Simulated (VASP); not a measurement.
# Si: convergence, response to an epitaxial strain

Si, P6_3/mmc (no. 194), 4 atoms in the cell. PBE, relaxations at fixed in-plane lattice; PAW potentials Si (PBE set). VASP 6.6.1.

Wanted: D ln c / d ln a, c relaxed at each in-plane lattice within 0.03 d ln c / d ln a; biaxial modulus within 3 %.

The series start from Cutoff ENCUT (eV): 350; k mesh: 5 × 5 × 3; EDIFFG: -0.01; Largest in-plane strain: 0.02. Each series keeps the choices made before it.

## Cutoff ENCUT (eV)

| Cutoff ENCUT (eV) | D ln c / d ln a, c relaxed at each in-plane lattice (d ln c / d ln a) | Biaxial modulus (GPa) | SCF iterations | Time (s) |
|---|---|---|---|---|
| 200 | -0.310 | 224.5 | 35 | 27 |
| 250 | -0.308 | 224.2 | 36 | 34 |
| 300 | -0.308 | 224 | 36 | 42 |
| 350 | -0.308 | 223.7 | 36 | 55 |
| 400 | -0.308 | 223.3 | 36 | 78 |
| 450 (reference) | -0.308 | 223.4 | 36 | 81 |

Chosen: 200, the loosest value from which every tighter one stays within half of the tolerance.

## k mesh

| k mesh | D ln c / d ln a, c relaxed at each in-plane lattice (d ln c / d ln a) | Biaxial modulus (GPa) | SCF iterations | Time (s) |
|---|---|---|---|---|
| 3 × 3 × 2 | -0.226 | 237.9 | 35 | 24 |
| 4 × 4 × 2 | -0.262 | 233.4 | 35 | 25 |
| 5 × 5 × 3 | -0.310 | 224.5 | 35 | 27 |
| 7 × 7 × 4 | -0.323 | 221.4 | 35 | 34 |
| 9 × 9 × 5 (reference) | -0.325 | 220.8 | 36 | 40 |

Chosen: 7 × 7 × 4.

## EDIFFG

| EDIFFG | D ln c / d ln a, c relaxed at each in-plane lattice (d ln c / d ln a) | Biaxial modulus (GPa) | SCF iterations | Time (s) |
|---|---|---|---|---|
| -0.05 | -0.357 | 221.1 | 29 | 26 |
| -0.02 | -0.329 | 221.4 | 35 | 32 |
| -0.01 | -0.323 | 221.4 | 35 | 34 |
| -0.005 (reference) | -0.323 | 221.4 | 35 | 35 |

Chosen: -0.02.

## Largest in-plane strain

| Largest in-plane strain | D ln c / d ln a, c relaxed at each in-plane lattice (d ln c / d ln a) | Biaxial modulus (GPa) | SCF iterations | Time (s) |
|---|---|---|---|---|
| 0.02 | -0.329 | 221.4 | 35 | 32 |
| 0.01 | -0.325 | 222 | 30 | 27 |
| 0.03 | -0.324 | 221 | 37 | 33 |

Chosen: 0.01; it saves 4.7 s, which is within the noise of a shared host, so 0.02 would do as well.

## All choices together

| Input | D ln c / d ln a, c relaxed at each in-plane lattice (d ln c / d ln a) | Biaxial modulus (GPa) | Time (s) |
|---|---|---|---|
| only the atoms relax, so c stays (naive) | 0.000 | 234 | 38 |
| chosen settings | -0.325 | 222 | 27 |
| reference settings throughout | -0.324 | 219.8 | 137 |

The tolerance is met.

## The input

INCAR.step1:
```
SYSTEM = Si
  PREC = Accurate
  ENCUT = 200
  EDIFF = 1E-7
  ISMEAR = 0
  SIGMA = 0.05
  LREAL = .FALSE.
  LASPH = .TRUE.
  NELM = 100
  ALGO = Normal
  LWAVE = .FALSE.
  LCHARG = .FALSE.
  IBRION = 2
  NSW = 40
  ISIF = 3
  EDIFFG = -0.01
  POTIM = 0.5
  KPAR = 4
```

INCAR.step2, as INCAR.step1 but for:
```
- EDIFFG = -0.01
+ EDIFFG = -0.02
+ LATTICE_CONSTRAINTS = .FALSE. .FALSE. .TRUE.
```

KPOINTS:
```
Automatic mesh
0
Gamma
  7 7 4
  0 0 0
```

POSCAR.step1:
```
Si
1.0
    3.8313174600      0.0000000000      0.0000000000
   -1.9156587300      3.3180182500      0.0000000000
    0.0000000000      0.0000000000      6.3326220000
Si
4
Direct
    0.6666666700      0.3333333300      0.9369905000
    0.3333333300      0.6666666700      0.4369905000
    0.6666666700      0.3333333300      0.5630095000
    0.3333333300      0.6666666700      0.0630095000
```

POSCAR.step2:
```
Si
1.0
    3.8497329369      0.0000000000      0.0000000000
   -1.9248664684      3.3339665208      0.0000000000
    0.0000000000      0.0000000000      6.3591450009
Si
4
Direct
    0.6666666700      0.3333333300      0.9371149147
    0.3333333300      0.6666666700      0.4371149147
    0.6666666700      0.3333333300      0.5628850853
    0.3333333300      0.6666666700      0.0628850853
```

POSCAR.step3:
```
Si
1.0
    3.8112356075      0.0000000000      0.0000000000
   -1.9056178038      3.3006268556      0.0000000000
    0.0000000000      0.0000000000      6.3591450009
Si
4
Direct
    0.6666666700      0.3333333300      0.9371149147
    0.3333333300      0.6666666700      0.4371149147
    0.6666666700      0.3333333300      0.5628850853
    0.3333333300      0.6666666700      0.0628850853
```

POSCAR.step4:
```
Si
1.0
    3.8304842722      0.0000000000      0.0000000000
   -1.9152421361      3.3172966882      0.0000000000
    0.0000000000      0.0000000000      6.3591450009
Si
4
Direct
    0.6666666700      0.3333333300      0.9371149147
    0.3333333300      0.6666666700      0.4371149147
    0.6666666700      0.3333333300      0.5628850853
    0.3333333300      0.6666666700      0.0628850853
```

POSCAR.step5:
```
Si
1.0
    3.8689816016      0.0000000000      0.0000000000
   -1.9344908008      3.3506363534      0.0000000000
    0.0000000000      0.0000000000      6.3591450009
Si
4
Direct
    0.6666666700      0.3333333300      0.9371149147
    0.3333333300      0.6666666700      0.4371149147
    0.6666666700      0.3333333300      0.5628850853
    0.3333333300      0.6666666700      0.0628850853
```

POSCAR.step6:
```
Si
1.0
    3.8882302663      0.0000000000      0.0000000000
   -1.9441151331      3.3673061860      0.0000000000
    0.0000000000      0.0000000000      6.3591450009
Si
4
Direct
    0.6666666700      0.3333333300      0.9371149147
    0.3333333300      0.6666666700      0.4371149147
    0.6666666700      0.3333333300      0.5628850853
    0.3333333300      0.6666666700      0.0628850853
```

Commands:
```
cat potpaw_PBE.64/Si/POTCAR > POTCAR
cp INCAR.step1 INCAR
cp POSCAR.step1 POSCAR
mpirun -np 4 vasp_std > vasp.out
# POSCAR: the relaxed cell with a and b scaled by 1
cp INCAR.step2 INCAR
cp POSCAR.step2 POSCAR
mpirun -np 4 vasp_std > vasp.out
# POSCAR: the relaxed cell with a and b scaled by 0.99
cp POSCAR.step3 POSCAR
mpirun -np 4 vasp_std > vasp.out
# POSCAR: the relaxed cell with a and b scaled by 0.995
cp POSCAR.step4 POSCAR
mpirun -np 4 vasp_std > vasp.out
# POSCAR: the relaxed cell with a and b scaled by 1.005
cp POSCAR.step5 POSCAR
mpirun -np 4 vasp_std > vasp.out
# POSCAR: the relaxed cell with a and b scaled by 1.01
cp POSCAR.step6 POSCAR
mpirun -np 4 vasp_std > vasp.out
```

The chosen input took VASP 6.6.1 27 s on 4 cores (Intel Xeon Platinum 8259CL @ 2.50GHz (Skylake/Cascade Lake)), a shared host.

## An input that fails: the whole cell relaxes, so the strain is gone

It ends without a complaint, but against the starting run it is off by 0.319 d ln c / d ln a in the d ln c / d ln a, c relaxed at each in-plane lattice, 100 % in the biaxial modulus.

Changed tags against the starting input:
```
- LATTICE_CONSTRAINTS = .FALSE. .FALSE. .TRUE.
```
